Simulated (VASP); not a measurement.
# A VASP study of Tl (LDA): structure first, properties next, part 3 of 4

What structure does Tl take at this level, and what are its properties? The start is a computed cell from the Materials Project.

VASP 6.6.1; LDA; plane waves and PAW (Tl_d).

Still holding for the runs below: The k-mesh is coarse for a metal.

So far. Step 3 (Second relaxation): It ends with forces that vanish by symmetry and a pressure of -0.03 GPa. Step 4 (Single point with fields (LDA)): In this run the pressure is 0.23 GPa, small enough to go on. The relaxed cell has a = 3.425, c = 10.718 Å (conventional setting).

## Step 5: Band structure (LDA)

Levels along the symmetry lines show where the bands peak and cross; KPOINTS_OPT computes them in the converged potential.

Input file INCAR:

```
SYSTEM = Tl
PREC = Accurate
ENCUT = 400
EDIFF = 1E-06
NELM = 100
ISMEAR = -1
SIGMA = 0.05
LREAL = .FALSE.
ALGO = Normal
GGA = CA
NBANDS = 40
LORBIT = 11
LWAVE = .FALSE.
LCHARG = .FALSE.
KPAR = 2
```

Input file POSCAR:

```
Tl
1.0
    3.4249901296      0.0000000000      0.0000000000
   -1.7124950648      2.9661284598      0.0000000000
    0.0000000000      0.0000000000     10.7182604934
Tl
4
Direct
    0.6666666667      0.3333333333      0.7500000000
    0.0000000000      0.0000000000      0.5000000000
    0.3333333333      0.6666666667      0.2500000000
    0.0000000000      0.0000000000      0.0000000000
```

Input file KPOINTS:

```
Automatic mesh
0
Gamma
8 8 2
0 0 0
```

Input file KPOINTS_OPT:

```
Line mode
16
Line-mode
Reciprocal
  0.00000000   0.00000000   0.00000000 GAMMA
  0.50000000   0.00000000   0.00000000 M

  0.50000000   0.00000000   0.00000000 M
  0.33333333   0.33333333   0.00000000 K

  0.33333333   0.33333333   0.00000000 K
  0.00000000   0.00000000   0.00000000 GAMMA

  0.00000000   0.00000000   0.00000000 GAMMA
  0.00000000   0.00000000   0.50000000 A

  0.00000000   0.00000000   0.50000000 A
  0.50000000   0.00000000   0.50000000 L

  0.50000000   0.00000000   0.50000000 L
  0.33333333   0.33333333   0.50000000 H

  0.33333333   0.33333333   0.50000000 H
  0.00000000   0.00000000   0.50000000 A

  0.50000000   0.00000000   0.50000000 L
  0.50000000   0.00000000   0.00000000 M

  0.33333333   0.33333333   0.00000000 K
  0.33333333   0.33333333   0.50000000 H
```

PAW data sets: Tl_d (LDA family, release 64).

The run is started by

```bash
mpirun -np 2 vasp_std
```

Output:

```text
[... set-up lines as in an earlier step ...]
 entering main loop
       N       E                     dE             d eps       ncg     rms          rms(c)
DAV:   1     0.257720321641E+03    0.25772E+03   -0.23515E+04  1648   0.998E+02
DAV:   2    -0.526684533177E+01   -0.26299E+03   -0.25595E+03  1816   0.265E+02
DAV:   3    -0.116411083744E+02   -0.63743E+01   -0.63307E+01  1888   0.366E+01
DAV:   4    -0.116814854963E+02   -0.40377E-01   -0.40374E-01  1720   0.334E+00
DAV:   5    -0.116820660923E+02   -0.58060E-03   -0.58059E-03  1856   0.398E-01    0.521E+00
DAV:   6    -0.115583352284E+02    0.12373E+00   -0.19301E-01  1720   0.252E+00    0.360E+00
DAV:   7    -0.115367457491E+02    0.21589E-01   -0.10829E-01  1832   0.185E+00    0.819E-01
DAV:   8    -0.115328280362E+02    0.39177E-02   -0.17174E-02  1704   0.725E-01    0.628E-02
DAV:   9    -0.115328424020E+02   -0.14366E-04   -0.12714E-04  1832   0.613E-02    0.169E-02
DAV:  10    -0.115328413243E+02    0.10778E-05   -0.12890E-05  1728   0.218E-02    0.818E-03
DAV:  11    -0.115328405904E+02    0.73385E-06   -0.32018E-06  1440   0.104E-02
   1 F= -.11532841E+02 E0= -.11515390E+02  d E =-.349019E-01
 Start KPOINTS_OPT (optional k-point list driver)
k-point batch [1-20\144]
       N       E                     dE             ncg
DAV:   1     0.251907320792E+04   -0.16422E+05     1616
DAV:   2    -0.301782027717E+04   -0.55369E+04     1792
DAV:   3    -0.315871635478E+04   -0.14090E+03     1912
DAV:   4    -0.315973174157E+04   -0.10154E+01     1672
DAV:   5    -0.315974683659E+04   -0.15095E-01     1840
DAV:   6    -0.315974715999E+04   -0.32340E-03     1728
DAV:   7    -0.315974716786E+04   -0.78710E-05     1776
DAV:   8    -0.315974716810E+04   -0.23888E-06     1080
[...]
k-point batch [141-144\144]
       N       E                     dE             ncg
DAV:   1     0.282471053638E+05   -0.66232E+04      320
DAV:   2     0.271735863376E+05   -0.10735E+04      376
DAV:   3     0.271446292525E+05   -0.28957E+02      384
DAV:   4     0.271444432215E+05   -0.18603E+00      376
DAV:   5     0.271444404606E+05   -0.27609E-02      384
DAV:   6     0.271444404043E+05   -0.56369E-04      384
DAV:   7     0.271444404030E+05   -0.12602E-05      320
DAV:   8     0.271444404030E+05   -0.54577E-07      256
```

Wall time 39 s (2 MPI ranks of Intel Xeon 6975P-C (Granite Rapids), shared host); peak memory 0.41 GiB; 77 s of CPU time.

Parts of OUTCAR (step 5):

```text
   k-points           NKPTS =     20   k-points in BZ     NKDIM =     20   number of bands    NBANDS=     40

   NELECT =      52.0000    total number of electrons

 E-fermi :   6.7825

 k-point     2 :       0.1250   -0.0000    0.0000
  band No.  band energies     occupation
    ...
     21      -3.2764      2.00000
     22      -1.7302      2.00000
     23      -1.6926      2.00000
     24       2.1282      2.00000
     25       4.2380      2.00000
     26      10.7368      0.00000
     27      10.7810      0.00000
     28      12.1673      0.00000
     29      13.5235      0.00000
     30      13.5355      0.00000
    ...

  Total        0.2463144      0.2463144     -0.0432535      0.0000000     -0.0000000      0.0000000
  in kB        3.6243226      3.6243226     -0.6364413      0.0000000     -0.0000000      0.0000000
  external PRESSURE =       2.2040679 kB  Pullay stress =       0.0000000 kB

 POSITION                                       TOTAL-FORCE (eV/Angst)
 -----------------------------------------------------------------------------------
      1.71250      0.98871      8.03870         0.000000      0.000000     -0.000000
      0.00000      0.00000      5.35913         0.000000     -0.000000      0.000000
     -0.00000      1.97742      2.67957        -0.000000     -0.000000      0.000000
      0.00000      0.00000      0.00000         0.000000     -0.000000      0.000000
 -----------------------------------------------------------------------------------
    total drift:                               -0.000000      0.000000      0.000000

  FREE ENERGIE OF THE ION-ELECTRON SYSTEM (eV)
  ---------------------------------------------------
  free  energy   TOTEN  =       -11.5328405904 eV

  energy  without entropy=      -11.4979386775  energy(sigma->0) =      -11.51538963

[... 11 parts as in an earlier step ...]

[... 5 further parts left out ...]
```

Spin-orbit coupling is off here; with elements this heavy it splits and shifts levels by tenths of an eV or more.

This step gave:

- bands: 40
- pressure: 0.2204 GPa

Electronic bands along the path, in eV, zero at the Fermi level; # counts the bands kept:

| point | #3 | #4 | #5 | #6 | #7 | #8 | #9 | #10 |
| --- | --- | --- | --- | --- | --- | --- | --- | --- |
| Γ | -8.80 | -4.84 | -2.95 | 3.87 | 3.90 | 8.00 | 8.00 | 9.05 |
| 0.53 of the way | -7.36 | -4.01 | -1.26 | 1.23 | 2.21 | 2.30 | 5.07 | 5.10 |
| M | -4.70 | -3.96 | -2.86 | -2.54 | -0.01 | 0.41 | 1.98 | 3.08 |
| 0.53 of the way | -4.44 | -3.88 | -2.26 | -1.93 | 0.00 | 0.68 | 1.88 | 1.93 |
| K | -4.39 | -4.05 | -1.02 | -0.68 | -0.68 | -0.56 | -0.56 | 2.05 |
| 0.47 of the way | -6.90 | -3.76 | -0.74 | 1.36 | 1.42 | 1.80 | 2.93 | 3.47 |
| Γ | -8.80 | -4.84 | -2.95 | 3.87 | 3.90 | 8.00 | 8.00 | 9.05 |
| 0.47 of the way | -7.99 | -5.57 | -2.05 | 1.89 | 5.99 | 8.07 | 8.07 | 8.68 |
| A | -6.85 | -6.85 | -0.22 | -0.22 | 8.30 | 8.30 | 8.30 | 8.30 |
| 0.47 of the way | -5.85 | -5.85 | 0.51 | 0.51 | 2.75 | 2.75 | 4.94 | 4.94 |
| L | -4.63 | -4.63 | -1.74 | -1.74 | -1.09 | -1.09 | 3.88 | 3.88 |
| 0.47 of the way | -4.41 | -4.41 | -1.44 | -1.44 | -0.72 | -0.72 | 1.93 | 1.93 |
| H | -4.37 | -4.37 | -1.31 | -1.31 | 0.09 | 0.09 | 1.02 | 1.02 |
| 0.47 of the way | -5.16 | -5.16 | 0.48 | 0.48 | 2.22 | 2.22 | 2.57 | 2.57 |
| A | -6.85 | -6.85 | -0.22 | -0.22 | 8.30 | 8.30 | 8.30 | 8.30 |
| jump to L | -4.63 | -4.63 | -1.74 | -1.74 | -1.09 | -1.09 | 3.88 | 3.88 |
| 0.47 of the way | -4.76 | -4.27 | -2.47 | -2.04 | -0.71 | -0.20 | 2.81 | 3.71 |
| M | -4.70 | -3.96 | -2.86 | -2.54 | -0.01 | 0.41 | 1.98 | 3.08 |
| jump to K | -4.39 | -4.05 | -1.02 | -0.68 | -0.68 | -0.56 | -0.56 | 2.05 |
| 0.53 of the way | -4.38 | -4.19 | -1.15 | -1.15 | -0.67 | 0.20 | 0.20 | 1.09 |
| H | -4.37 | -4.37 | -1.31 | -1.31 | 0.09 | 0.09 | 1.02 | 1.02 |

There is no gap at this level.

## Step 6: Density of states (LDA)

Here the states are counted by energy and projected on the atoms. The mesh is finer than in the run before.

INCAR, as its differences from that of step 5:

```diff
@@ -5,3 +5,3 @@
 NELM = 100
-ISMEAR = -1
+ISMEAR = -5
 SIGMA = 0.05
@@ -15 +15,2 @@
 KPAR = 2
+NEDOS = 2001
```

POSCAR is that of step 5.

Input file KPOINTS:

```
Automatic mesh
0
Gamma
11 11 3
0 0 0
```

The run is started by

```bash
mpirun -np 2 vasp_std
```

Output:

```text
[... set-up lines as in an earlier step ...]
 entering main loop
       N       E                     dE             d eps       ncg     rms          rms(c)
DAV:   1     0.265536705332E+03    0.26554E+03   -0.23522E+04  2608   0.996E+02
DAV:   2    -0.490600138038E+01   -0.27044E+03   -0.26251E+03  2840   0.269E+02
DAV:   3    -0.118068787969E+02   -0.69009E+01   -0.68726E+01  3000   0.378E+01
DAV:   4    -0.118515304585E+02   -0.44652E-01   -0.44745E-01  2736   0.350E+00
DAV:   5    -0.118521651385E+02   -0.63468E-03   -0.63552E-03  2952   0.419E-01    0.521E+00
DAV:   6    -0.117280735061E+02    0.12409E+00   -0.19237E-01  2744   0.250E+00    0.360E+00
DAV:   7    -0.117060622137E+02    0.22011E-01   -0.10828E-01  2824   0.185E+00    0.815E-01
DAV:   8    -0.117021737786E+02    0.38884E-02   -0.17099E-02  2720   0.718E-01    0.618E-02
DAV:   9    -0.117021830524E+02   -0.92738E-05   -0.12058E-04  2920   0.602E-02    0.171E-02
DAV:  10    -0.117021775090E+02    0.55434E-05   -0.12837E-05  2792   0.219E-02    0.888E-03
DAV:  11    -0.117021768847E+02    0.62432E-06   -0.37356E-06  2592   0.112E-02
   1 F= -.11702177E+02 E0= -.11702177E+02  d E =0.000000E+00
 -----------------------------------------------------------------------------
|                                                                             |
|           W    W    AA    RRRRR   N    N  II  N    N   GGGG   !!!           |
|           W    W   A  A   R    R  NN   N  II  NN   N  G    G  !!!           |
|           W    W  A    A  R    R  N N  N  II  N N  N  G       !!!           |
|           W WW W  AAAAAA  RRRRR   N  N N  II  N  N N  G  GGG   !            |
|           WW  WW  A    A  R   R   N   NN  II  N   NN  G    G                |
|           W    W  A    A  R    R  N    N  II  N    N   GGGG   !!!           |
|                                                                             |
|     Tetrahedron method does not include variations of the Fermi             |
|     occupations, so forces and stress will be inaccurate. We suggest        |
|     using a different smearing scheme ISMEAR = 1 or 2 for metals in         |
|     relaxations.                                                            |
|                                                                             |
 -----------------------------------------------------------------------------
```

Wall time 12 s (2 MPI ranks); peak memory 0.38 GiB.

Parts of OUTCAR (step 6):

```text
   k-points           NKPTS =     32   k-points in BZ     NKDIM =     32   number of bands    NBANDS=     40

   NELECT =      52.0000    total number of electrons

 E-fermi :   6.7913

 k-point     1 :       0.0000    0.0000    0.0000
  band No.  band energies     occupation
    ...
     21      -3.5896      2.00000
     22      -2.0402      2.00000
     23      -2.0236      2.00000
     24       1.9473      2.00000
     25       3.8462      2.00000
     26      10.6646      0.00000
     27      10.6824      0.00000
     28      14.7819      0.00000
     29      14.7819      0.00000
     30      15.8473      0.00000
    ...

  Total       -0.3318051     -0.3318051      0.6711633      0.0000000      0.0000000      0.0000000
  in kB       -4.8822504     -4.8822504      9.8756385      0.0000000      0.0000000      0.0000000
  external PRESSURE =       0.0370459 kB  Pullay stress =       0.0000000 kB

 POSITION                                       TOTAL-FORCE (eV/Angst)
 -----------------------------------------------------------------------------------
      1.71250      0.98871      8.03870         0.000000     -0.000000     -0.000000
      0.00000      0.00000      5.35913        -0.000000      0.000000     -0.000000
     -0.00000      1.97742      2.67957        -0.000000      0.000000      0.000000
      0.00000      0.00000      0.00000        -0.000000      0.000000     -0.000000
 -----------------------------------------------------------------------------------
    total drift:                               -0.000000      0.000000      0.000000

  FREE ENERGIE OF THE ION-ELECTRON SYSTEM (eV)
  ---------------------------------------------------
  free  energy   TOTEN  =       -11.7021768847 eV

  energy  without entropy=      -11.7021768847  energy(sigma->0) =      -11.70217688

[... 7 parts as in an earlier step ...]

[... 9 further parts left out ...]
```

With tetrahedra the forces and stress of a metal are not exact derivatives of the energy.

Numbers from this step:

```
irreducible k-points   : 32
free energy (TOTEN)    : -11.70 eV
Fermi energy           : 6.791 eV
pressure               : 0.003705 GPa
DOS at the Fermi level : 2.268 states/eV/cell
```

The density of states has structure finer than the step of the table below, so its rows give means over 0.5 eV, whole bins alone (the curve runs from -12.0 to 3.58 eV). Peaks (eV: height): total -11.55: 62.5, -11.44: 49.5, -11.15: 62.9, -10.99: 50.9; Tl d -11.55: 59.2, -11.44: 47.1, -11.15: 60.8, -10.99: 49.9.

States under -12.0 eV and over 3.6 eV are left out. Table of density of states by energy, zero at the Fermi level; means over each step; values in states/eV/cell:

| energy (eV) | total | Tl d |
| --- | --- | --- |
| -11.5 | 42.3 | 40.0 |
| -11.0 | 29.6 | 28.7 |
| -10.5 | 0.0129 | 0 |
| -10.0 | 0.333 | 0.00334 |
| -9.5 | 0.492 | 0.0108 |
| -9.0 | 0.653 | 0.0200 |
| -8.5 | 0.771 | 0.0286 |
| -8.0 | 0.877 | 0.0368 |
| -7.5 | 1.06 | 0.0473 |
| -7.0 | 1.15 | 0.0545 |
| -6.5 | 1.23 | 0.0610 |
| -6.0 | 1.55 | 0.0812 |
| -5.5 | 1.82 | 0.0943 |
| -5.0 | 1.63 | 0.0788 |
| -4.5 | 1.72 | 0.0732 |
| -4.0 | 2.51 | 0.0780 |
| -3.5 | 0.321 | 0.00740 |
| -3.0 | 0.00240 | 0 |
| -2.5 | 0.254 | 0.00432 |
| -2.0 | 0.877 | 0.0204 |
| -1.5 | 1.61 | 0.0481 |
| -1.0 | 2.07 | 0.0686 |
| -0.5 | 2.39 | 0.0820 |
| 0.0 | 1.68 | 0.0595 |
| 0.5 | 1.53 | 0.0574 |
| 1.0 | 1.67 | 0.0752 |
| 1.5 | 2.04 | 0.101 |
| 2.0 | 2.06 | 0.109 |
| 2.5 | 2.03 | 0.110 |
| 3.0 | 1.97 | 0.117 |

The finer mesh and the other smearing move the Fermi level by +0.01 eV from the 8×8×2 run, a small shift, which tests the Fermi level alone.

## Step 7: Core levels (LDA)

ICORELEVEL = 1 prints the core eigenvalues in the potential of the ground state.

Input file INCAR:

```
SYSTEM = Tl
PREC = Accurate
ENCUT = 400
EDIFF = 1E-06
NELM = 100
ISMEAR = -1
SIGMA = 0.05
LREAL = .FALSE.
ALGO = Normal
GGA = CA
NBANDS = 32
LORBIT = 11
LWAVE = .FALSE.
LCHARG = .FALSE.
KPAR = 2
ICORELEVEL = 1
```

POSCAR is that of step 6.

Input file KPOINTS:

```
Automatic mesh
0
Gamma
8 8 2
0 0 0
```

The run is started by

```bash
mpirun -np 2 vasp_std
```

Output:

```text
[... set-up lines as in an earlier step ...]
 entering main loop
       N       E                     dE             d eps       ncg     rms          rms(c)
DAV:   1     0.256329057494E+03    0.25633E+03   -0.24382E+04  1304   0.124E+03
DAV:   2    -0.598840287698E+01   -0.26232E+03   -0.25817E+03  1448   0.303E+02
DAV:   3    -0.116475689029E+02   -0.56592E+01   -0.56001E+01  1440   0.394E+01
DAV:   4    -0.116815372446E+02   -0.33968E-01   -0.33951E-01  1416   0.342E+00
DAV:   5    -0.116820658715E+02   -0.52863E-03   -0.52862E-03  1456   0.413E-01    0.521E+00
DAV:   6    -0.115583646236E+02    0.12370E+00   -0.23493E-01  1360   0.314E+00    0.359E+00
DAV:   7    -0.115367017997E+02    0.21663E-01   -0.13195E-01  1384   0.230E+00    0.819E-01
DAV:   8    -0.115328289362E+02    0.38729E-02   -0.19183E-02  1352   0.891E-01    0.571E-02
DAV:   9    -0.115328415081E+02   -0.12572E-04   -0.11467E-04  1536   0.703E-02    0.181E-02
DAV:  10    -0.115328413760E+02    0.13212E-06   -0.15255E-05  1408   0.268E-02    0.910E-03
DAV:  11    -0.115328405920E+02    0.78405E-06   -0.30390E-06   944   0.121E-02
   1 F= -.11532841E+02 E0= -.11515390E+02  d E =-.349021E-01
```

Elapsed: 6.8 s, on 2 MPI ranks; peak memory 0.33 GiB; 12 s of CPU time.

OUTCAR, selected parts (step 7):

```text
   NELECT =      52.0000    total number of electrons

 the core state eigenenergies are
   1-  1s -84968.8588  2s -15133.5738  2p -13034.2895  3s  -3605.9263  3p  -3000.7166
       3d  -2372.2568  4s   -795.4572  4p   -596.6756  4d   -363.2183  4f   -103.7407
       5s   -119.4429  5p    -64.8439
   2-  1s -84968.8888  2s -15133.6045  2p -13034.3204  3s  -3605.9581  3p  -3000.7485
       3d  -2372.2885  4s   -795.4909  4p   -596.7096  4d   -363.2525  4f   -103.7751
       5s   -119.4813  5p    -64.8838
   3-  1s -84968.8588  2s -15133.5738  2p -13034.2895  3s  -3605.9263  3p  -3000.7166
       3d  -2372.2568  4s   -795.4572  4p   -596.6756  4d   -363.2183  4f   -103.7407
       5s   -119.4429  5p    -64.8439
   4-  1s -84968.8888  2s -15133.6045  2p -13034.3204  3s  -3605.9581  3p  -3000.7485
       3d  -2372.2885  4s   -795.4909  4p   -596.7096  4d   -363.2525  4f   -103.7751
       5s   -119.4813  5p    -64.8838

 E-fermi :   6.7824

  Total        0.2527088      0.2527088     -0.0368904      0.0000000      0.0000000      0.0000000
  in kB        3.7184100      3.7184100     -0.5428137      0.0000000      0.0000000      0.0000000
  external PRESSURE =       2.2980021 kB  Pullay stress =       0.0000000 kB

 POSITION                                       TOTAL-FORCE (eV/Angst)
 -----------------------------------------------------------------------------------
      1.71250      0.98871      8.03870         0.000000      0.000000      0.000000
      0.00000      0.00000      5.35913         0.000000      0.000000     -0.000000
     -0.00000      1.97742      2.67957        -0.000000      0.000000      0.000000
      0.00000      0.00000      0.00000         0.000000      0.000000     -0.000000
 -----------------------------------------------------------------------------------
    total drift:                               -0.000000      0.000000      0.000000

  FREE ENERGIE OF THE ION-ELECTRON SYSTEM (eV)
  ---------------------------------------------------
  free  energy   TOTEN  =       -11.5328405920 eV

  energy  without entropy=      -11.4979385036  energy(sigma->0) =      -11.51538955

[... 16 parts as in an earlier step ...]

[... 1 further part left out ...]
```

These are scalar-relativistic Kohn-Sham levels of the ground state, with no core hole, so they are not binding energies.

Numbers from this step:

| Quantity | Value |
| --- | --- |
| bands | 32 |
| irreducible k-points | 20 |
| free energy (TOTEN) | -11.53 eV |
| Fermi energy | 6.782 eV |
| pressure | 0.2298 GPa |

Kohn-Sham core levels. Core levels, by row, the first 40 of 48 rows:

| atom | shell | level below the Fermi level (eV) |
| --- | --- | --- |
| Tl1 | 1s | 84976 |
| Tl1 | 2s | 15140 |
| Tl1 | 2p | 13041 |
| Tl1 | 3s | 3613 |
| Tl1 | 3p | 3008 |
| Tl1 | 3d | 2379 |
| Tl1 | 4s | 802.2 |
| Tl1 | 4p | 603.5 |
| Tl1 | 4d | 370 |
| Tl1 | 4f | 110.5 |
| Tl1 | 5s | 126.2 |
| Tl1 | 5p | 71.63 |
| Tl2 | 1s | 84976 |
| Tl2 | 2s | 15140 |
| Tl2 | 2p | 13041 |
| Tl2 | 3s | 3613 |
| Tl2 | 3p | 3008 |
| Tl2 | 3d | 2379 |
| Tl2 | 4s | 802.3 |
| Tl2 | 4p | 603.5 |
| Tl2 | 4d | 370 |
| Tl2 | 4f | 110.6 |
| Tl2 | 5s | 126.3 |
| Tl2 | 5p | 71.67 |
| Tl3 | 1s | 84976 |
| Tl3 | 2s | 15140 |
| Tl3 | 2p | 13041 |
| Tl3 | 3s | 3613 |
| Tl3 | 3p | 3008 |
| Tl3 | 3d | 2379 |
| Tl3 | 4s | 802.2 |
| Tl3 | 4p | 603.5 |
| Tl3 | 4d | 370 |
| Tl3 | 4f | 110.5 |
| Tl3 | 5s | 126.2 |
| Tl3 | 5p | 71.63 |
| Tl4 | 1s | 84976 |
| Tl4 | 2s | 15140 |
| Tl4 | 2p | 13041 |
| Tl4 | 3s | 3613 |

Atoms of one element give levels within 0.1 eV of each other.

[end of part 3 of 4]

[Lines on the potential files, build, host, timing and source positions are cut from VASP's logs without a mark.]

[Logs are printed without paths, hosts, clocks, repeated set-up lines and the standing remarks that a program may print on its own settings, such as how far it seeks lower states.]

[Hosts, paths, dates, database ids (printed as entryN), source tags and the programs' standing remarks are cut or masked in the printed files.]

[A measured line is paired with the nearest computed mode of its activity, which favours agreement.]

[In band tables of VASP the shares of atoms and orbitals are scaled to a sum of 1 inside the atoms' spheres.]
